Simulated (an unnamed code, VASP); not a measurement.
# B6O (B6O (R-3m)): VASP beside the unnamed code, part 2 of 2

One calculation is typed for both programs; each brings its own data sets and cutoff. How far apart do they land?  The cell is taken from a series of runs on this material, whose earlier steps may have relaxed or scaled it; both programs get it as it stands.

VASP 6.6.1 and the unnamed code.

So far: The starting structure; VASP: relaxation of cell and atoms, PBEsol.

## (3) the unnamed code: relaxation of cell and atoms, PBEsol

Level of this step: the unnamed code beside VASP: Kohn-Sham DFT, plane waves, PBEsol (unnamed code).

The unnamed code runs on its default PAW (the set named soft_2) files.

The same cell, functional, mesh and smearing now go to the unnamed code.

input.yaml reads:

```yaml
crystal:
  lattice:
    - [2.6882363, 1.5520539, 4.0918636]
    - [-2.6882363, 1.5520539, 4.0918636]
    - [0.0, -3.1041079, 4.0918636]
  atoms:
    - { symbol: B, position: [0.79861792, 0.32391046, 0.79861792] }
    - { symbol: B, position: [0.79861792, 0.79861792, 0.32391046] }
    - { symbol: B, position: [0.32391046, 0.79861792, 0.79861792] }
    - { symbol: B, position: [0.67608954, 0.20138208, 0.20138208] }
    - { symbol: B, position: [0.20138208, 0.67608954, 0.20138208] }
    - { symbol: B, position: [0.20138208, 0.20138208, 0.67608954] }
    - { symbol: B, position: [0.99779645, 0.66660797, 0.99779645] }
    - { symbol: B, position: [0.99779645, 0.99779645, 0.66660797] }
    - { symbol: B, position: [0.66660797, 0.99779645, 0.99779645] }
    - { symbol: B, position: [0.33339203, 0.00220355, 0.00220355] }
    - { symbol: B, position: [0.00220355, 0.33339203, 0.00220355] }
    - { symbol: B, position: [0.00220355, 0.00220355, 0.33339203] }
    - { symbol: O, position: [0.37789722, 0.37789722, 0.37789722] }
    - { symbol: O, position: [0.62210278, 0.62210278, 0.62210278] }
basis:
  ecutwfc: 420
  xc_grid: 2
hamiltonian:
  xc: pbesol
kpoints:
  mp_grid: { grid: [6, 6, 6] }
scf:
  occupations: { method: fermi_dirac, width: 0.01 }
  max_iter: 150
output:
  forces: true
  stress: true
relax:
  f_tol: 0.01
  max_steps: 60
  cell: {}
checkpoint:
  write: "../pbesol.run"
  compress: false
  write_wavefunctions: false
  write_every: 100000
```

Command:

```
$ dft run input.yaml --threads 1 --pin off --max-ram 2355MiB --backend cpu --events-out ev --progress --plain --runs-dir out
```

Numbers of over 12 decimals in the logs are rounded to 6 here.

What it wrote:

```text
Engine: dft, aarch64-unknown-linux-gnu
Pseudopotentials: kind: paw
Pseudopotential: B, paw, valence charge 3, recommended cutoff 420 eV (normal), B.paw
Pseudopotential: O, paw, valence charge 6, recommended cutoff 420 eV (normal), O.paw
Functional definition: PBEsol
  exchange = pbesol_x
  correlation = pbesol_c
Crystal: 14 atoms, lattice volume = 102.435 Å³
Basis set: ecut = 420 eV, 2011 PW (Γ), exchange–correlation on 72×72×72 points (8 copies of the dense FFT grid, shifted against one another)
Bands: 38, of which v1, the nominal top of the filled ones, is band 24 counted from 1 (23 counted from 0)
Symmetry: 12 space group operations
Space group: R-3m (ITA 166), of the structure as read, at distance tolerance 4.7e-5 Å
k-points: 32 of 216
Non-local potential: B, projectors of the file, l = 0: 2, l = 1: 2, l = 2: 1
Non-local potential: O, projectors of the file, l = 0: 2, l = 1: 2, l = 2: 1
PAW form: soft (Blöchl's): semilocal exchange-correlation on the pseudo side does not see the compensation charge
PAW frozen core: B, regenerated for the run's functional, and the local potential with it (the file was generated under x = pbe(κ = 0.804, μ = 0.219515), c = pbe(β = 0.066725))
PAW frozen core: O, regenerated for the run's functional, and the local potential with it (the file was generated under x = pbe(κ = 0.804, μ = 0.219515), c = pbe(β = 0.066725))
PAW one-centre angular grid: B, 110 points (default); XC on 64 Gauss nodes
PAW one-centre angular grid: O, 110 points (default); XC on 64 Gauss nodes
Initial density: superposition of atomic densities (neutral atoms: chi_scale 0, normalization atom), corrected by the library's trained network
Initial wavefunctions: pseudopotential atomic-orbital guess
Functional: x = pbesol(κ = 0.804, μ = 0.123457), c = pbesol(β = 0.046)
SCF iter   1: F=—  HF=-2958.726750 eV  |F-HF|=—  |Δ(HF+E_count)|=         —  Δρ=8.88e-3  dr2=5.86e-2  ethr=1.77e-3  ⟨swp⟩=6.3  Hψ=5583  notcnv=0  defer=117
preconditioner: auto → Resta (q_TF=auto, 2.404 Å⁻¹)  ε∞=3.9  [insulator: Δε(μ)=1.784 eV  Ē_g=14.885 eV  σ=0.010 eV  W_gap=1.00  n_scr=20 (ndim 8)  ℏωp=25.4 eV  f_vac=0.000  D(μ)=0.00/eV (n_scr^D=0)  ε∞_Penn≈3.9]
SCF iter   2: F=—  HF=-2958.716439 eV  |F-HF|=—  |Δ(HF+E_count)|=   1.03e-2  Δρ=2.62e-3  dr2=5.46e-3  ethr=1.22e-4  ⟨swp⟩=2.1  Hψ=2287  notcnv=0  defer=237
SCF iter   3: F=—  HF=-2958.716628 eV  |F-HF|=—  |Δ(HF+E_count)|=   1.89e-4  Δρ=1.38e-3  dr2=1.59e-3  ethr=1.14e-5  ⟨swp⟩=3.0  Hψ=1803  notcnv=0  defer=241
SCF iter   4: F=—  HF=-2958.716769 eV  |F-HF|=—  |Δ(HF+E_count)|=   1.40e-4  Δρ=1.36e-4  dr2=1.83e-5  ethr=3.32e-6  ⟨swp⟩=2.1  Hψ=1886  notcnv=0  defer=241
SCF iter   5: F=—  HF=-2958.716783 eV  |F-HF|=—  |Δ(HF+E_count)|=   1.45e-5  Δρ=4.14e-5  dr2=1.28e-6  ethr=3.80e-8  ⟨swp⟩=2.4  Hψ=1668  notcnv=0  defer=241
SCF iter   6: F=-2958.716785 eV  HF=-2958.716785 eV  |F-HF|=1.44e-8  |Δ(HF+E_count)|=   1.47e-6  Δρ=5.55e-6  dr2=2.20e-8  ethr=2.08e-10  ⟨swp⟩=5.0  Hψ=3986  notcnv=0
SCF 1 converged in 6 iterations: F = -2958.716785 eV  dr2 = 2.20e-8
  greatest PAW one-centre occupation: 0.851 electrons in one spin orbital (limit 2), on the O atom at site 13 (counted from 0), in its partial waves of l = 0
relax step   1: F+E_penalty+E_count = -2958.71678453 eV  Δ(F+E_penalty+E_count) = +0.000e0 eV  max|allowed force component| = 1.053e-1 eV/Å  Δτ_max = 0.0000 Å  P = -1.226 GPa  Ω = 102.435 Å³  (6 SCF iters, dr2 threshold 1.00e-7 eV, accepted)
[...]
relax step   5: F+E_penalty+E_count = -2958.72032195 eV  Δ(F+E_penalty+E_count) = +1.583e-3 eV  max|allowed force component| = 1.298e-3 eV/Å  Δτ_max = 0.0000 Å  P = -0.022 GPa  Ω = 101.902 Å³  stress off target by 8.17e-2 GPa  SCF on the basis re-selected at this cell (its energy is not comparable with the rows above)  (5 SCF iters)
[...]
relax step   6: F+E_penalty+E_count = -2958.72032780 eV  Δ(F+E_penalty+E_count) = -5.847e-6 eV  max|allowed force component| = 1.119e-3 eV/Å  Δτ_max = 0.0001 Å  P = -0.001 GPa  Ω = 101.899 Å³  energy of the carried Pulay correction = -4.178e-6 eV  (4 SCF iters, dr2 threshold 1.67e-8 eV, accepted)
[...]
relax step   7: F+E_penalty+E_count = -2958.72036352 eV  Δ(F+E_penalty+E_count) = -3.572e-5 eV  max|allowed force component| = 1.122e-3 eV/Å  Δτ_max = 0.0000 Å  P = -0.001 GPa  Ω = 101.899 Å³  stress off target by 6.94e-3 GPa  SCF on the basis re-selected at this cell (its energy is not comparable with the rows above)  (4 SCF iters)
basis re-selected at this cell: Δ(F+E_penalty+E_count) = -3.572e-5 eV, ΔP = +0.000 GPa vs the last step (what re-selecting the basis moved, of the pressure what is left beyond the Pulay correction that the steps carried, after the strain that the cell walked since its last selection, with what the two solves' SCF thresholds leave and, on support functions, any second-order correction that the steps lacked; it is no m [...]
SCF converged after 4 iterations
Free energy (F): -2958.720364 eV
Harris-Foulkes:  -2958.720364 eV  (|F-HF|=9.09e-12)
Internal energy: -2958.720364 eV  (E = F + TS)
E sigma→0 (E₀):  -2958.720364 eV
Fermi energy:    9.135758 eV
--- Per-component energies (eV) ---
  E_band       = 37.560421
  E_kinetic    = 959.230106
  E_local      = -1195.908708  (includes V_loc(G=0)·N_el)
  E_nonlocal   = 232.527541
  E_hartree    = 399.024370
  E_xc         = -534.005668
  E_vxc        = -649.963465  (∫ρ·V_xc dr)
  E_paw        = -1212.666446  (= ΣΔE_a)
  E_vpaw       = -106.378955  (= ΣTr[D̂ρ^β])
  E_aug_tail   = 0.005090  (compensation charges beyond the density's cutoff)
  E_ewald      = -1607.173755
  E_core_change = 0.247107  (= ΣΔE_core)
  E_smearing   = -0.000000  (= −TS)
  E_closure    = 0.000000  (closes the sum)
  Σ components = -2958.720364   (vs F -2958.720364, Δ=0.00e0)
--- Forces (eV/Å), atoms counted from 1 ---
  atom   1  B     -0.00021613     0.00012478    -0.00112200
  atom   2  B      0.00000000    -0.00024957    -0.00112200
  atom   3  B      0.00021613     0.00012478    -0.00112200
  atom   4  B     -0.00021613    -0.00012478     0.00112200
  atom   5  B      0.00021613    -0.00012478     0.00112200
  atom   6  B      0.00000000     0.00024957     0.00112200
  atom   7  B     -0.00066163     0.00038199    -0.00013815
  atom   8  B      0.00000000    -0.00076399    -0.00013815
  atom   9  B      0.00066163     0.00038199    -0.00013815
  atom  10  B     -0.00066163    -0.00038199     0.00013815
  atom  11  B      0.00066163    -0.00038199     0.00013815
  atom  12  B     -0.00000000     0.00076399     0.00013815
  atom  13  O      0.00000000     0.00000000    -0.00083042
  atom  14  O     -0.00000000    -0.00000000     0.00083042
  max |Σ_I F_I| component: 1.58e-17 eV/Å
--- Stress (GPa, compression-positive) ---
       -0.005587       0.000000       0.000000
        0.000000      -0.005587      -0.000000
        0.000000      -0.000000       0.006935
  P = ⅓ Tr σ = -0.0014 GPa (-0.014 kbar)
--- Relaxed structure (5 steps of the walk, 5 accepted, 2 SCFs on fresh bases) ---
  F+E_penalty+E_count = -2958.72036352 eV   max|allowed force component| = 1.122e-3 eV/Å   (the final SCF, on the basis selected at the relaxed cell)
  cell:  # Å, volume = 101.8995 Å³
    - [2.683082, 1.549078, 4.086143]
    - [-2.683082, 1.549078, 4.086143]
    - [0, -3.098156, 4.086143]
  atoms:
    - { symbol: B, position: [0.798288, 0.324547, 0.798288] }
    - { symbol: B, position: [0.798288, 0.798288, 0.324547] }
    - { symbol: B, position: [0.324547, 0.798288, 0.798288] }
    - { symbol: B, position: [0.675453, 0.201712, 0.201712] }
    - { symbol: B, position: [0.201712, 0.675453, 0.201712] }
    - { symbol: B, position: [0.201712, 0.201712, 0.675453] }
    - { symbol: B, position: [0.997942, 0.666754, 0.997942] }
    - { symbol: B, position: [0.997942, 0.997942, 0.666754] }
    - { symbol: B, position: [0.666754, 0.997942, 0.997942] }
    - { symbol: B, position: [0.333246, 0.00205776, 0.00205776] }
    - { symbol: B, position: [0.00205776, 0.333246, 0.00205776] }
    - { symbol: B, position: [0.00205776, 0.00205776, 0.333246] }
    - { symbol: O, position: [0.378400, 0.378400, 0.378400] }
    - { symbol: O, position: [0.621600, 0.621600, 0.621600] }
```

The job ended after 90 s (1 thread of Arm Neoverse N1, shared host; peak memory 0.39 GiB).

Reading the cycles: dr2 is the Hartree energy of the density residual (eV), the measure of convergence; HF is the Harris–Foulkes estimate of the energy, which meets the free energy F at convergence.

## (4) Differences

Known differences besides the PAW data sets themselves: the cutoff is 420 eV in the unnamed code and 600 eV in VASP; the unnamed code makes its cores anew for this functional, VASP keeps those of its PBE data sets; the unnamed code adds a Pulay correction to the stress that steers its cell, VASP none. Total energies have different zeros and are not compared.

Both answers:

```tsv
quantity	unnamed code	VASP	difference
volume (Å³)	101.90	102.04	-0.14 %
edge a after relaxation, in the typed setting (Å)	5.128	5.129	-0.03 %
```

## (5) Summary of results

| Quantity | Value |
| --- | --- |
| difference in volume (relaxation of cell and atoms, PBEsol) | -0.14 % |

In words: The difference in volume is -0.14 % (relaxation of cell and atoms, PBEsol), within the 1.2 % picked in this series as the mark of a large difference, as far as the stopping tolerances let one tell. How closely two codes agree says nothing of how well the functional describes the real material.

[Lines on the potential files, build, host, timing and source positions are cut from VASP's logs without a mark.]

[Logs are printed without paths, hosts, clocks, repeated set-up lines and the standing remarks that a program may print on its own settings, such as how far it seeks lower states.]

[Hosts, paths, dates, database ids (printed as entryN), source tags and the programs' standing remarks are cut or masked in the printed files.]
